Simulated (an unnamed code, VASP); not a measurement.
# Cross-check of Fe2O3 (Hematite) between VASP and the unnamed code

One calculation is typed for both programs; each brings its own data sets and cutoff. How far apart do they land?

Calculated with the unnamed code; plane waves, with VASP 6.6.1 beside it; single point at PBE.

In doubt: warnings of the run leave room for a lower electronic state, so energies may not be the lowest and differences between runs may mislead.

## 1. The starting structure

The structure is trigonal, space group R-3c (No. 167). Conventional cell: a = 5.038 Å, b = 5.038 Å, c = 13.772 Å, α = 90.00°, β = 90.00°, γ = 120.00°. Nearest to Fe lie 6 O at 1.95 to 2.12 Å. O has 4 Fe at 1.95 to 2.12 Å nearest. Farther neighbours and most contacts between anions are not listed.

Structure file:

```cif
data_structure
_symmetry_space_group_name_H-M 'R-3c:H'
_symmetry_Int_Tables_number 167
_cell_length_a 5.0380
_cell_length_b 5.0380
_cell_length_c 13.7720
_cell_angle_alpha 90.000
_cell_angle_beta 90.000
_cell_angle_gamma 120.000
_cell_volume 302.72
loop_
_atom_site_label
_atom_site_type_symbol
_atom_site_symmetry_multiplicity
_atom_site_Wyckoff_symbol
_atom_site_fract_x
_atom_site_fract_y
_atom_site_fract_z
_atom_site_occupancy
Fe1 Fe 12 c 0.66667 0.33333 0.18863 1
O1 O 18 e 0.63923 0.97257 0.41667 1
```

## 2. The unnamed code: single point, PBE

The unnamed code runs on its default PAW (the set named soft_2) files.

With cell and atoms fixed, the geometry can't cause a difference; cores, projectors, grids and the points listed under the comparison can.

Input file input.yaml:

```yaml
crystal:
  lattice:
    - [2.519, 1.4543453281, 4.5906666667]
    - [-2.519, 1.4543453281, 4.5906666667]
    - [0.0, -2.9086906562, 4.5906666667]
  atoms:
    - { symbol: Fe, position: [0.3553, 0.3553, 0.3553], spin: 3.0 }
    - { symbol: Fe, position: [0.1447, 0.1447, 0.1447], spin: 3.0 }
    - { symbol: Fe, position: [0.6447, 0.6447, 0.6447], spin: 3.0 }
    - { symbol: Fe, position: [0.8553, 0.8553, 0.8553], spin: 3.0 }
    - { symbol: O, position: [0.5559, 0.25, 0.9441] }
    - { symbol: O, position: [0.25, 0.9441, 0.5559] }
    - { symbol: O, position: [0.9441, 0.5559, 0.25] }
    - { symbol: O, position: [0.4441, 0.75, 0.0559] }
    - { symbol: O, position: [0.75, 0.0559, 0.4441] }
    - { symbol: O, position: [0.0559, 0.4441, 0.75] }
hamiltonian:
  xc: pbe
  pseudopotentials: { kind: paw }
magnetization:
  spin_polarized: true
kpoints:
  mp_grid: { grid: [7, 7, 7] }
scf:
  occupations: { method: fermi_dirac, width: 0.05 }
  n_extra_bands: 14
output:
  forces: true
  stress: true
  eigenvalues: true
```

Started as:

```
dft run input.yaml --threads 4 --pin off --max-ram 9216MiB --backend cpu --events-out ev --progress --plain --runs-dir out
```

Numbers of over 12 decimals in the logs are rounded to 6 here.

Log:

```text
Warning: the band count 64 (scf.n_extra_bands) hosts the net moment |M| = 12.0000 μB (N_el = 100) but caps the reachable moment at 2·n_bands − N_el = 28.0000 μB, below the 68 bands that the automatic rule leaves for it — a moment growing past the seed, or the majority channel's smearing tail, pins there with fewer empty majority states than that count leaves; raise or omit scf.n_extra_bands unless the cap is intended
scf.n_extra_bands = 14 over 50 filled bands (N_el = 100.0): the run solves 64 bands
Engine: dft, x86_64-unknown-linux-gnu
Pseudopotentials: kind: paw
Pseudopotential: Fe, paw, valence charge 16, recommended cutoff 420 eV (normal), Fe.paw
Pseudopotential: O, paw, valence charge 6, recommended cutoff 420 eV (normal), O.paw
Functional definition: PBE
  parameter kappa = 0.804
  parameter beta = 0.066725
  exchange = pbe_x(kappa = kappa, mu = beta*pi^2/3)
  correlation = pbe_c(beta = beta)
Crystal: 10 atoms, lattice volume = 100.907 Å³
Basis set: ecut = 420 eV, 1947 PW (Γ), exchange–correlation on 80×80×80 points (8 copies of the dense FFT grid, shifted against one another)
Bands: 64, of which v1, the nominal top of the filled ones, is band 50 counted from 1 (49 counted from 0)
Symmetry: 12 space group operations
Space group: R-3c (ITA 167), of the structure as read, at distance tolerance 4.7e-5 Å
Magnetic group: BNS 167.103 (UNI 1333), of the structure as read, at distance tolerance 4.7e-5 Å
k-points: 44 of 343
Non-local potential: Fe, projectors of the file, l = 0: 3, l = 1: 2, l = 2: 3, l = 3: 1
Non-local potential: O, projectors of the file, l = 0: 2, l = 1: 2, l = 2: 1
PAW form: soft (Blöchl's): semilocal exchange-correlation on the pseudo side does not see the compensation charge
PAW one-centre angular grid: Fe, 590 points (default); XC on 64 Gauss nodes
PAW one-centre angular grid: O, 110 points (default); XC on 64 Gauss nodes
Initial density: superposition of atomic densities (chi_scale 0.1, normalization cell, long waves kept (reshape's long-wave potential 0.00 eV rms))
Starting moments: Σ|m| = 12 μB on 4 of 10 sites
Initial wavefunctions: pseudopotential atomic-orbital guess
Functional: x = pbe(κ = 0.804, μ = 0.219515), c = pbe(β = 0.066725)
SCF iter   1: F=—  HF=-21321.084801 eV  |F-HF|=—  |Δ(HF+E_count)|=         —  Δρ=7.12e-2 (↑7.12e-2 ↓6.33e-2)  dr2=1.44e1  dr2_m=1.95e-1  M=11.072 μB ∫|m|=11.128 μB  β_m=0.30  ethr=3.10e-3  ⟨swp⟩=5.9  Hψ=17932  notcnv=0
Mixer restart at iter 1: flushing history
preconditioner: auto → Kerker (q_TF=auto, 2.724 Å⁻¹)  [metal: Δε(μ)=0.002 eV  Ē_g=9.232 eV  σ=0.050 eV  W_gap=0.01  n_scr=32 (ndim 8)  ℏωp=30.5 eV  f_vac=0.000  D(μ)=15.93/eV (n_scr^D=276)]
spin=Collinear: Kerker preconditioning applied to the charge; magnetization (m = ρ↑ − ρ↓) channel mixes plain (no charge-response kernel on spin).
SCF iter   2: F=—  HF=-21322.155982 eV  |F-HF|=—  |Δ(HF+E_count)|=    1.07e0  Δρ=4.44e-2 (↑4.44e-2 ↓2.66e-2)  dr2=1.93e0  dr2_m=7.04e-1  M=12.518 μB ∫|m|=12.534 μB  β_m=0.36  ethr=3.10e-3  ⟨swp⟩=3.1  Hψ=11750  notcnv=0  defer=169
SCF iter   3: F=—  HF=-21322.466836 eV  |F-HF|=—  |Δ(HF+E_count)|=   3.11e-1  Δρ=2.66e-2 (↑2.66e-2 ↓2.25e-2)  dr2=6.81e-1  dr2_m=3.73e-1  M=12.881 μB ∫|m|=12.894 μB  β_m=0.62  ethr=1.93e-3  ⟨swp⟩=2.0  Hψ=7692  notcnv=0  defer=167
SCF iter   4: F=—  HF=-21322.548942 eV  |F-HF|=—  |Δ(HF+E_count)|=   8.21e-2  Δρ=1.17e-2 (↑7.66e-3 ↓1.17e-2)  dr2=1.15e-1  dr2_m=5.94e-2  M=13.519 μB ∫|m|=13.534 μB  β_m=0.83  ethr=6.81e-4  ⟨swp⟩=2.7  Hψ=9336  notcnv=0  defer=167
SCF iter   5: F=—  HF=-21322.577651 eV  |F-HF|=—  |Δ(HF+E_count)|=         —  Δρ=9.33e-3 (↑3.93e-3 ↓9.33e-3)  dr2=6.77e-2  dr2_m=2.97e-2  M=13.993 μB ∫|m|=14.006 μB  β_m=0.83  ethr=1.15e-4  ⟨swp⟩=2.5  Hψ=10387  notcnv=0  defer=166
Mixer restart at iter 5: flushing history
SCF iter   6: F=—  HF=-21322.580212 eV  |F-HF|=—  |Δ(HF+E_count)|=   2.56e-3  Δρ=6.30e-3 (↑6.30e-3 ↓2.58e-3)  dr2=2.81e-2  dr2_m=7.76e-3  M=14.042 μB ∫|m|=14.055 μB  β_m=0.81  ethr=6.77e-5  ⟨swp⟩=2.4  Hψ=11260  notcnv=0  defer=166
SCF iter   7: F=—  HF=-21322.579249 eV  |F-HF|=—  |Δ(HF+E_count)|=   9.63e-4  Δρ=1.81e-3 (↑9.21e-4 ↓1.81e-3)  dr2=4.60e-3  dr2_m=5.21e-4  M=14.051 μB ∫|m|=14.065 μB  β_m=0.77  ethr=2.81e-5  ⟨swp⟩=2.1  Hψ=11740  notcnv=0  defer=166
SCF iter   8: F=—  HF=-21322.578092 eV  |F-HF|=—  |Δ(HF+E_count)|=   1.16e-3  Δρ=5.01e-4 (↑3.89e-4 ↓5.01e-4)  dr2=5.46e-4  dr2_m=7.06e-5  M=14.052 μB ∫|m|=14.065 μB  β_m=0.89  ethr=4.60e-6  ⟨swp⟩=2.6  Hψ=9833  notcnv=0  defer=166
[...]
SCF iter  10: F=—  HF=-21322.578294 eV  |F-HF|=—  |Δ(HF+E_count)|=   4.43e-5  Δρ=2.91e-4 (↑1.85e-4 ↓2.91e-4)  dr2=6.68e-5  dr2_m=3.87e-5  M=14.074 μB ∫|m|=14.087 μB  β_m=0.96  ethr=2.45e-7  ⟨swp⟩=2.0  Hψ=8082  notcnv=0  defer=166
SCF iter  11: F=—  HF=-21322.578313 eV  |F-HF|=—  |Δ(HF+E_count)|=   1.84e-5  Δρ=9.05e-5 (↑6.35e-5 ↓9.05e-5)  dr2=4.28e-6  dr2_m=4.52e-6  M=14.084 μB ∫|m|=14.098 μB  β_m=0.98  ethr=6.68e-8  ⟨swp⟩=2.0  Hψ=8267  notcnv=0  defer=166
SCF iter  12: F=—  HF=-21322.578315 eV  |F-HF|=—  |Δ(HF+E_count)|=   1.80e-6  Δρ=3.09e-5 (↑1.90e-5 ↓3.09e-5)  dr2=4.57e-7  dr2_m=4.86e-7  M=14.089 μB ∫|m|=14.102 μB  β_m=0.99  ethr=4.28e-9  ⟨swp⟩=2.0  Hψ=8465  notcnv=0  defer=166
SCF iter  13: F=—  HF=-21322.578315 eV  |F-HF|=—  |Δ(HF+E_count)|=   1.59e-7  Δρ=3.43e-6 (↑2.53e-6 ↓3.43e-6)  dr2=8.27e-9  dr2_m=4.99e-9  M=14.090 μB ∫|m|=14.104 μB  β_m=1.00  ethr=4.57e-10  ⟨swp⟩=2.4  Hψ=10564  notcnv=0  defer=166
SCF iter  14: F=-21322.578315 eV  HF=-21322.578315 eV  |F-HF|=4.18e-10  |Δ(HF+E_count)|=   4.81e-9  Δρ=1.27e-6 (↑6.73e-7 ↓1.27e-6)  dr2=1.18e-9  dr2_m=5.84e-10  M=14.091 μB ∫|m|=14.104 μB  ethr=8.27e-12  ⟨swp⟩=4.8  Hψ=18444  notcnv=0
SCF 1 converged in 14 iterations: F = -21322.578315 eV  dr2 = 1.18e-9
  greatest PAW one-centre occupation: 1.002 electrons in one spin orbital (limit 2), on the Fe atom at site 3 (counted from 0), in its partial waves of l = 1
Initial density: read from a saved state, or passed on in memory by an earlier SCF of this step, an earlier step, the calling program or the single point that the run made first
Starting moments: Σ|m| = 12 μB on 4 of 10 sites; this step starts from the density that it was given
Initial wavefunctions: those read from a saved state, or passed on in memory by an earlier step or the calling program
iter 1 solved again at ethr=1.18e-12 eV; its pass at ethr=1.00e-6 eV (dr2=1.18e-9 eV) is discarded
SCF iter   1: F=—  HF=-21322.578315 eV  |F-HF|=—  |Δ(HF+E_count)|=         —  Δρ=1.27e-6 (↑6.70e-7 ↓1.27e-6)  dr2=1.18e-9  dr2_m=5.83e-10  M=14.091 μB ∫|m|=14.104 μB  ethr=1.18e-12  ⟨swp⟩=1.0  Hψ=23209  notcnv=0
preconditioner: auto → Kerker (q_TF=auto, 2.724 Å⁻¹)  [metal: Δε(μ)=0.003 eV  Ē_g=9.704 eV  σ=0.050 eV  W_gap=0.01  n_scr=32 (ndim 8)  ℏωp=30.5 eV  f_vac=0.029  D(μ)=12.38/eV (n_scr^D=174)]
spin=Collinear: Kerker preconditioning applied to the charge; magnetization (m = ρ↑ − ρ↓) channel mixes plain (no charge-response kernel on spin).
SCF iter   2: F=—  HF=-21322.573300 eV  |F-HF|=—  |Δ(HF+E_count)|=   5.01e-3  Δρ=3.51e-2 (↑2.68e-2 ↓3.51e-2)  dr2=3.21e0  dr2_m=2.92e-2  M=4.334 μB ∫|m|=4.449 μB  ethr=1.00e-6  ⟨swp⟩=1.0  Hψ=29606  notcnv=0
SCF iter   3: F=—  HF=-21322.096269 eV  |F-HF|=—  |Δ(HF+E_count)|=   4.77e-1  Δρ=6.85e-3 (↑6.85e-3 ↓3.76e-3)  dr2=5.99e-2  dr2_m=7.20e-3  M=4.537 μB ∫|m|=4.669 μB  ethr=4.60e-6  ⟨swp⟩=1.0  Hψ=20536  notcnv=0
SCF iter   4: F=—  HF=-21322.578125 eV  |F-HF|=—  |Δ(HF+E_count)|=   4.82e-1  Δρ=9.63e-4 (↑9.63e-4 ↓4.35e-4)  dr2=1.15e-3  dr2_m=1.18e-4  M=13.921 μB ∫|m|=13.936 μB  ethr=5.35e-6  ⟨swp⟩=1.0  Hψ=17080  notcnv=0
an SCF towards the filling of the open d shells in which the orbitals that avoid the neighbouring atoms hold both spins ahead of the others, with the run's symmetry operations kept, reached no lower state that the run goes on to. This is no proof of a minimum
WARN: an SCF from antiferromagnetic starting moments (-3.18, 3.18, -3.18, 3.18, 0.00, 0.00, 0.00, 0.00, 0.00, 0.00 Bohr magnetons, atom by atom) was not made, by what the run has read of turns of its moments that order reads lower: the deck asks for what bars it, or types moments that do (magnetization.spin_polarized, in the input reference, names some of the keys), or the run goes by scf.lower_state_search: light, the default, which as a rule tries one only behind a close that has lost an order of both signs, or on which an open d or half-filled 4f shell of a PAW file has lost a moment that was set nearer to Hund's than to what is left; [rest of the remark cut]
SCF converged after 14 iterations
Magnetization: 14.0905 μB (57.0453 up, 42.9547 down)
Absolute magnetization: 14.1037 μB (∫|ρ↑−ρ↓|, with the PAW one-centre terms)
Spin contamination: 0.1549 ħ² per cell (⟨S²⟩ above its minimum at these occupations)
Per-site moments (μB) at R_I (Å): [(2.931645, 0.802588), (2.931645, 0.802588), (2.931645, 0.802588), (2.931645, 0.802588), (0.166400, 0.802588), (0.166400, 0.802588), (0.166400, 0.802588), (0.166400, 0.802588), (0.166400, 0.802588), (0.166400, 0.802588)]
Free energy (F): -21322.578315 eV
Harris-Foulkes:  -21322.578315 eV  (|F-HF|=4.18e-10)
Internal energy: -21322.477156 eV  (E = F + TS)
E sigma→0 (E₀):  -21322.527735 eV
Entropy (-TS):   -0.101159 eV (-10.116 meV/atom)
Fermi energy:    11.537038 eV
--- Per-component energies (eV) ---
  E_band       = -1296.190534
  E_kinetic    = 2402.229356
  E_local      = -12147.347055  (includes V_loc(G=0)·N_el)
  E_nonlocal   = 1185.461507
  E_hartree    = 4909.602430
  E_xc         = -900.373446
  E_vxc        = -1153.686468  (∫ρ·V_xc dr)
  E_paw        = -6411.820758  (= ΣΔE_a)
  E_vpaw       = -1402.073331  (= ΣTr[D̂ρ^β])
  E_aug_tail   = 0.018449  (compensation charges beyond the density's cutoff)
  E_ewald      = -10360.247639
  E_smearing   = -0.101159  (= −TS)
  E_closure    = -0.000000  (closes the sum)
  Σ components = -21322.578315   (vs F -21322.578315, Δ=0.00e0)
--- Forces (eV/Å), atoms counted from 1 ---
  atom   1  Fe    -0.00000000    -0.00000000    -0.87313602
  atom   2  Fe    -0.00000000     0.00000000     0.87313602
  atom   3  Fe     0.00000000     0.00000000     0.87313602
  atom   4  Fe     0.00000000    -0.00000000    -0.87313602
  atom   5  O      0.06285565     0.10886918    -0.00000000
  atom   6  O      0.06285565    -0.10886918     0.00000000
  atom   7  O     -0.12571130     0.00000000     0.00000000
  atom   8  O     -0.06285565    -0.10886918     0.00000000
  atom   9  O     -0.06285565     0.10886918    -0.00000000
  atom  10  O      0.12571130     0.00000000    -0.00000000
  max |Σ_I F_I| component: 4.37e-16 eV/Å
--- Stress (GPa, compression-positive) ---
       -3.909194       0.000000       0.000000
       -0.000000      -3.909194      -0.000000
       -0.000000       0.000000      -4.236626
  P = ⅓ Tr σ = -4.0183 GPa (-40.183 kbar)
--- Band table (eV; the first three rows and the last of 88) ---
  k-point 0 ↑: bands = [... 46 lower, 8.5915, 8.5915, 9.2729, 9.8626, 9.8626, 10.0855, 10.4192, 10.4192, ... 10 higher]
  k-point 1 ↑: bands = [... 46 lower, 8.6230, 8.7680, 9.2307, 9.7418, 9.7597, 9.9732, 10.4149, 10.4804, ... 10 higher]
  k-point 2 ↑: bands = [... 46 lower, 8.8320, 9.0004, 9.1220, 9.4258, 9.5334, 9.7938, 10.5560, 10.5996, ... 10 higher]
  k-point 43 ↓: bands = [... 46 lower, 11.8772, 11.9438, 11.9966, 12.0659, 12.2636, 12.3268, 13.1258, 13.2083, ... 10 higher]
```

It took 28 s on 4 threads of Intel Xeon 6975P-C (Granite Rapids), shared host; peak memory 2.1 GiB; 1.7 min of CPU time.

In the SCF lines HF is the Harris–Foulkes energy and dr2 the Hartree energy of the density residual, in eV; the loop may stop once dr2 is under the threshold and the program's other checks hold. Hψ counts applications of the Hamiltonian.

The run ends at a pressure of -4.02 GPa, with forces up to 0.87 eV/Å.

(Part 1 of 2 ends here.)

[Lines on the potential files, build, host, timing and source positions are cut from VASP's logs without a mark.]

[Logs are printed without paths, hosts, clocks, repeated set-up lines and the standing remarks that a program may print on its own settings, such as how far it seeks lower states.]

[Hosts, paths, dates, database ids (printed as entryN), source tags and the programs' standing remarks are cut or masked in the printed files.]
